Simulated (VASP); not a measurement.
# SrCd3 (Fm-3m) in VASP: single point with r2SCAN

Aim: the single point of SrCd3 with r2SCAN.

Everything below comes from runs of VASP 6.6.1. Logs are shortened: lines on timing, memory, paths and dates and some standing lists are left out, and cuts for length are marked.

## (1) Starting point

Symmetry: Fm-3m, No. 225, cubic system. Conventional cell: a = 7.438 Å, b = 7.438 Å, c = 7.438 Å, α = 90.00°, β = 90.00°, γ = 90.00°. Sr (site symmetry m-3m) has 8 Cd at 3.22 Å as nearest neighbours. Cd (site symmetry -43m) has 4 Sr at 3.22 Å and 4 Cd at 3.22 Å as nearest neighbours. Cd (site symmetry m-3m) is surrounded by 8 Cd at 3.22 Å.

The cell comes from a database or a generator and needn't be the stable form of this composition.

## (2) Single point, r2SCAN

Contents of POSCAR:

```
SrCd3
1.0
    0.0000000000      3.7187614400      3.7187614400
    3.7187614400      0.0000000000      3.7187614400
    3.7187614400      3.7187614400      0.0000000000
Sr Cd
1 3
Direct
    0.0000000000      0.0000000000      0.0000000000
    0.2500000000      0.2500000000      0.2500000000
    0.7500000000      0.7500000000      0.7500000000
    0.5000000000      0.5000000000      0.5000000000
```

Contents of INCAR.step1:

```
SYSTEM = SrCd3
PREC = Accurate
ENCUT = 520
ISMEAR = -1
SIGMA = 0.1
LREAL = .FALSE.
LASPH = .TRUE.
NELM = 100
NBANDS = 31
GGA = PE
ALGO = Normal
EDIFF = 1E-4
LWAVE = .TRUE.
LCHARG = .FALSE.
```

Contents of INCAR.step2:

```
SYSTEM = SrCd3
PREC = Accurate
ENCUT = 520
EDIFF = 1E-7
ISMEAR = -1
SIGMA = 0.1
LREAL = .FALSE.
LASPH = .TRUE.
NELM = 100
ALGO = Normal
ISIF = 2
LWAVE = .FALSE.
LCHARG = .FALSE.
METAGGA = R2SCAN
LMIXTAU = .TRUE.
NBANDS = 31
ISTART = 1
```

Contents of KPOINTS:

```
regular mesh
0
G
  6 6 6
  0 0 0
```

Potentials or basis: VASP PAW PBE potentials, release 64 (Sr_sv, Cd).

Run with:

```sh
cat potpaw_PBE.64/Sr_sv/POTCAR potpaw_PBE.64/Cd/POTCAR > POTCAR
cp INCAR.step1 INCAR
mpirun -np 1 vasp_std > vasp.out
cp INCAR.step2 INCAR
mpirun -np 1 vasp_std > vasp.out
```

OUTCAR:

```text
SYSTEM = SrCd3
   PREC = Accurate
   ENCUT = 520
   EDIFF = 1E-7
   ISMEAR = -1
   LREAL = .FALSE.
   LASPH = .TRUE.
   NELM = 100
   ISIF = 2
   METAGGA = R2SCAN
   ISTART = 1

 ion  position               nearest neighbor table
   1  0.000  0.000  0.000-   2 3.22   3 3.22   3 3.22   3 3.22   3 3.22   2 3.22   2 3.22   2 3.22
                             4 3.72   4 3.72   4 3.72   4 3.72   4 3.72   4 3.72
   2  0.250  0.250  0.250-   1 3.22   4 3.22   1 3.22   1 3.22   1 3.22   4 3.22   4 3.22   4 3.22
                             3 3.72   3 3.72   3 3.72   3 3.72   3 3.72   3 3.72
   3  0.750  0.750  0.750-   1 3.22   4 3.22   4 3.22   4 3.22   4 3.22   1 3.22   1 3.22   1 3.22
                             2 3.72   2 3.72   2 3.72   2 3.72   2 3.72   2 3.72
   4  0.500  0.500  0.500-   2 3.22   3 3.22   2 3.22   2 3.22   2 3.22   3 3.22   3 3.22   3 3.22
                             1 3.72   1 3.72   1 3.72   1 3.72   1 3.72   1 3.72

  LATTYP: Found a face centered cubic cell.
 ALAT       =     7.4375228800

  Lattice vectors:

 A1 = (   0.0000000000,   3.7187614400,   3.7187614400)
 A2 = (   3.7187614400,   0.0000000000,   3.7187614400)
 A3 = (   3.7187614400,   3.7187614400,   0.0000000000)

Analysis of symmetry for initial positions (statically):
=====================================================================
 Subroutine PRICEL returns:
 Original cell was already a primitive cell.

 Routine SETGRP: Setting up the symmetry group for a
 face centered cubic supercell.

 Subroutine GETGRP returns: Found 48 space group operations
 (whereof 48 operations were pure point group operations)
 out of a pool of 48 trial point group operations.

The static configuration has the point symmetry O_h .

Analysis of symmetry for dynamics (positions and initial velocities):
=====================================================================
 Subroutine PRICEL returns:
 Original cell was already a primitive cell.

 Routine SETGRP: Setting up the symmetry group for a
 face centered cubic supercell.

 Subroutine GETGRP returns: Found 48 space group operations
 (whereof 48 operations were pure point group operations)
 out of a pool of 48 trial point group operations.

The dynamic configuration has the point symmetry O_h .

 Subroutine INISYM returns: Found 48 space group operations
 (whereof 48 operations are pure point group operations),
 and found     1 'primitive' translations

----------------------------------------------------------------------------------------

                                     Primitive cell

  volume of cell :     102.8549

  direct lattice vectors                    reciprocal lattice vectors
     0.000000000  3.718761440  3.718761440    -0.134453368  0.134453368  0.134453368
     3.718761440  0.000000000  3.718761440     0.134453368 -0.134453368  0.134453368
     3.718761440  3.718761440  0.000000000     0.134453368  0.134453368 -0.134453368

  length of vectors
     5.259122864  5.259122864  5.259122864     0.232880064  0.232880064  0.232880064

  position of ions in fractional coordinates (direct lattice)
     0.000000000  0.000000000  0.000000000
     0.250000000  0.250000000  0.250000000
     0.750000000  0.750000000  0.750000000
     0.500000000  0.500000000  0.500000000

  ion indices of the primitive-cell ions
   primitive index   ion index
                 1           1
                 2           2
                 3           3
                 4           4

----------------------------------------------------------------------------------------

 KPOINTS: regular mesh

Automatic generation of k-mesh.
 Grid dimensions read from file:
 generate k-points for:    6    6    6

 Generating k-lattice:

  Cartesian coordinates                     Fractional coordinates (reciprocal lattice)
    -0.022408895  0.022408895  0.022408895     0.166666667  0.000000000  0.000000000
     0.022408895 -0.022408895  0.022408895     0.000000000  0.166666667  0.000000000
     0.022408895  0.022408895 -0.022408895     0.000000000  0.000000000  0.166666667

  Length of vectors
     0.038813344  0.038813344  0.038813344

  Shift w.r.t. Gamma in fractional coordinates (k-lattice)
     0.000000000  0.000000000  0.000000000

 Subroutine IBZKPT returns following result:
 ===========================================

 Found     16 irreducible k-points:

 Following reciprocal coordinates:
            Coordinates               Weight
  0.000000  0.000000  0.000000      1.000000
  0.166667  0.000000  0.000000      8.000000
  0.333333  0.000000  0.000000      8.000000
  0.500000  0.000000  0.000000      4.000000
  0.166667  0.166667  0.000000      6.000000
  0.333333  0.166667  0.000000     24.000000
[... 8 lines left out ...]
 -0.333333  0.333333  0.166667     24.000000
 -0.333333  0.500000  0.166667     12.000000
   k-points           NKPTS =     16   k-points in BZ     NKDIM =     16   number of bands    NBANDS=     31
   number of dos      NEDOS =    301   number of ions     NIONS =      4
   total plane-waves  NPLWV =  64000
   dimension x,y,z NGX =    40 NGY =   40 NGZ =   40
   dimension x,y,z NGXF=    80 NGYF=   80 NGZF=   80
   ions per type =               1   3
   NGX,Y,Z   is equivalent  to a cutoff of  12.64, 12.64, 12.64 a.u.
   NGXF,Y,Z  is equivalent  to a cutoff of  25.29, 25.29, 25.29 a.u.
 SYSTEM =  SrCd3
   PREC   = accura    normal or accurate (medium, high low for compatibility)
   ISTART =      1    job   : 0-new  1-cont  2-samecut
   ICHARG =      0    charge: 1-file 2-atom 10-const
   ISPIN  =      1    spin polarized calculation?
   LNONCOLLINEAR =      F non collinear calculations
   LSORBIT =      F    spin-orbit coupling
   LASPH  =      T    aspherical Exc in radial PAW
   ENCUT  =  520.0 eV  38.22 Ry    6.18 a.u.   9.78  9.78  9.78*2*pi/ulx,y,z
   NELM   =    100;   NELMIN=  2; NELMDL=  0     # of ELM steps
   EDIFF  = 0.1E-06   stopping-criterion for ELM
   LREAL  =      F    real-space projection
   EDIFFG = 0.1E-05   stopping-criterion for IOM
   NSW    =      0    number of steps for IOM
   IBRION =     -1    ionic relax: 0-MD 1-quasi-New 2-CG
   NFREE  =      0    steps in history (QN), initial steepest desc. (CG)
   ISIF   =      2    stress and relaxation
   ISYM   =      2    0-nonsym 1-usesym 2-fastsym
   POTIM  = 0.5000    time-step for ionic-motion
   TEBEG  =    0.0;   TEEND  =   0.0 temperature during run
   PSTRESS=    0.0 pullay stress
   NELECT =      46.0000    total number of electrons
   NUPDOWN=      -1.0000    fix difference up-down
   EMIN   =  10.00;   EMAX   =-10.00  energy-range for DOS
   EFERMI =   0.00;   METHOD = LEGACY
   ISMEAR =    -1;   SIGMA  =   0.10  broadening in eV -4-tet -1-fermi 0-gaus
   EFERMI_NEDOS =   21; number of points for ismear=-14 and -15
   IALGO  =     38    algorithm
   IMIX   =      4    mixing-type and parameters
     AMIX     =   0.40;   BMIX     =  1.00
     AMIX_MAG =   1.60;   BMIX_MAG =  1.00
  volume/ion in A,a.u.               =      25.71       173.52
  Fermi-wavevector in a.u.,A,eV,Ry     =   1.251947  2.365836 21.325366  1.567370
  Thomas-Fermi vector in A             =   2.385870
   LORBIT       =      0    0 simple, 1 ext, 2 COOP (PROOUT), +10 PAW based schemes
   METAGGA = R2SCAN    functional components
   LHFCALC =     F    Hartree Fock is set to
   AEXX    =    0.0000 exact exchange contribution
   IVDW    =     0    specifies the selected vdW correction
   LEPSILON=     F    determine dielectric tensor
   LRPA    =     F    only Hartree local field effects (RPA)
 non-spin polarized calculation
  energy-cutoff  :      520.00
  volume of cell :      102.85
 maximum number of plane-waves:      2790
   NGX = 19   NGY = 19   NGZ = 19

 number of electron      45.9999996 magnetization

 Free energy of the ion-electron system (eV)
  ---------------------------------------------------
  ext. energy  EPLUGINS =         0.00000000
  ---------------------------------------------------
  free energy    TOTEN  =       -76.40889603 eV

  energy without entropy =      -76.35668003  energy(sigma->0) =      -76.38278803

 E-fermi :   2.5647     XC(G=0): -10.8462

 val. band max:        2.4835108083   @ k =  -0.3333   0.1667   0.0000
 cond. band min:       2.6057022840   @ k =   0.1667   0.1667   0.0000
 fundamental gap:      0.1221914757
 Fermi energy:         2.5646708146

 k-point     1 :       0.0000    0.0000    0.0000
  band No.  band energies     occupation
      1     -34.3989      2.00000
      2     -15.8821      2.00000
      3     -15.8821      2.00000
      4     -15.8821      2.00000
      5      -6.9748      2.00000
      6      -6.9748      2.00000
[... 23 lines left out ...]
     30       6.0338      0.00000
     31       8.7320      0.00000

 k-point     2 :       0.1667    0.0000    0.0000
  band No.  band energies     occupation
      1     -34.3986      2.00000
      2     -15.8907      2.00000
      3     -15.8830      2.00000
      4     -15.8830      2.00000
      5      -6.9257      2.00000
      6      -6.9257      2.00000
[... 23 lines left out ...]
     30       7.2722      0.00000
     31       7.6615      0.00000

 k-point     3 :       0.3333    0.0000    0.0000
  band No.  band energies     occupation
      1     -34.3981      2.00000
      2     -15.9076      2.00000
      3     -15.8848      2.00000
      4     -15.8848      2.00000
      5      -6.8442      2.00000
      6      -6.8118      2.00000
[... 23 lines left out ...]
     30       7.4751      0.00000
     31       8.9084      0.00000

 k-point     4 :       0.5000    0.0000    0.0000
  band No.  band energies     occupation
      1     -34.3978      2.00000
      2     -15.9159      2.00000
      3     -15.8857      2.00000
      4     -15.8857      2.00000
      5      -6.8202      2.00000
      6      -6.8202      2.00000
[... 363 lines left out ...]
     30       7.4567      0.00000
     31       9.6206      0.00000

 k-point    15 :      -0.3333    0.3333    0.1667
  band No.  band energies     occupation
      1     -34.3976      2.00000
      2     -15.9068      2.00000
      3     -15.8984      2.00000
      4     -15.8886      2.00000
      5      -6.8519      2.00000
      6      -6.8449      2.00000
[... 23 lines left out ...]
     30       8.8670      0.00000
     31       9.4776      0.00000

 k-point    16 :      -0.3333    0.5000    0.1667
  band No.  band energies     occupation
      1     -34.3975      2.00000
      2     -15.9093      2.00000
      3     -15.8960      2.00000
      4     -15.8903      2.00000
      5      -6.8620      2.00000
      6      -6.8507      2.00000
[... 23 lines left out ...]
     30       9.5175      0.00000
     31       9.6042      0.00000

------------------------ aborting loop because EDIFF is reached ----------------------------------------

  FORCE on cell =-STRESS in cart. coord.  units (eV):
  Direction    XX          YY          ZZ          XY          YZ          ZX
  --------------------------------------------------------------------------------------
  -------------------------------------------------------------------------------------
  Total       -0.0461723     -0.0461723     -0.0461723      0.0000000      0.0000000      0.0000000
  in kB       -0.7192296     -0.7192296     -0.7192296      0.0000000      0.0000000      0.0000000
  external PRESSURE =      -0.7192296 kB  Pullay stress =       0.0000000 kB

 VOLUME and BASIS-vectors are now :
 -----------------------------------------------------------------------------
  energy-cutoff  :      520.00
  volume of cell :      102.85
      direct lattice vectors                 reciprocal lattice vectors
     0.000000000  3.718761440  3.718761440    -0.134453368  0.134453368  0.134453368
     3.718761440  0.000000000  3.718761440     0.134453368 -0.134453368  0.134453368
     3.718761440  3.718761440  0.000000000     0.134453368  0.134453368 -0.134453368

 POSITION                                       TOTAL-FORCE (eV/Angst)
 -----------------------------------------------------------------------------------
      0.00000      0.00000      0.00000         0.000000      0.000000      0.000000
      1.85938      1.85938      1.85938         0.000000      0.000000      0.000000
      5.57814      5.57814      5.57814        -0.000000     -0.000000     -0.000000
      3.71876      3.71876      3.71876         0.000000      0.000000      0.000000
 -----------------------------------------------------------------------------------
    total drift:                               -0.000000     -0.000000      0.000000

  FREE ENERGIE OF THE ION-ELECTRON SYSTEM (eV)
  ---------------------------------------------------
  free  energy   TOTEN  =       -76.4088960346 eV

  energy  without entropy=      -76.3566800277  energy(sigma->0) =      -76.38278803
```

Run time: 2.2 min. Hardware: 1 thread of Intel Xeon Platinum 8559C (Emerald Rapids), shared host; peak memory 0.27 GiB.

What came out:

```
Free energy            : -76.4089 eV
Pressure               : -0.1 GPa
Band gap on the k mesh : none (metal or under the smearing width)
```

Caveat: the PAW data sets were made with another functional, which shifts forces and pressure a little.
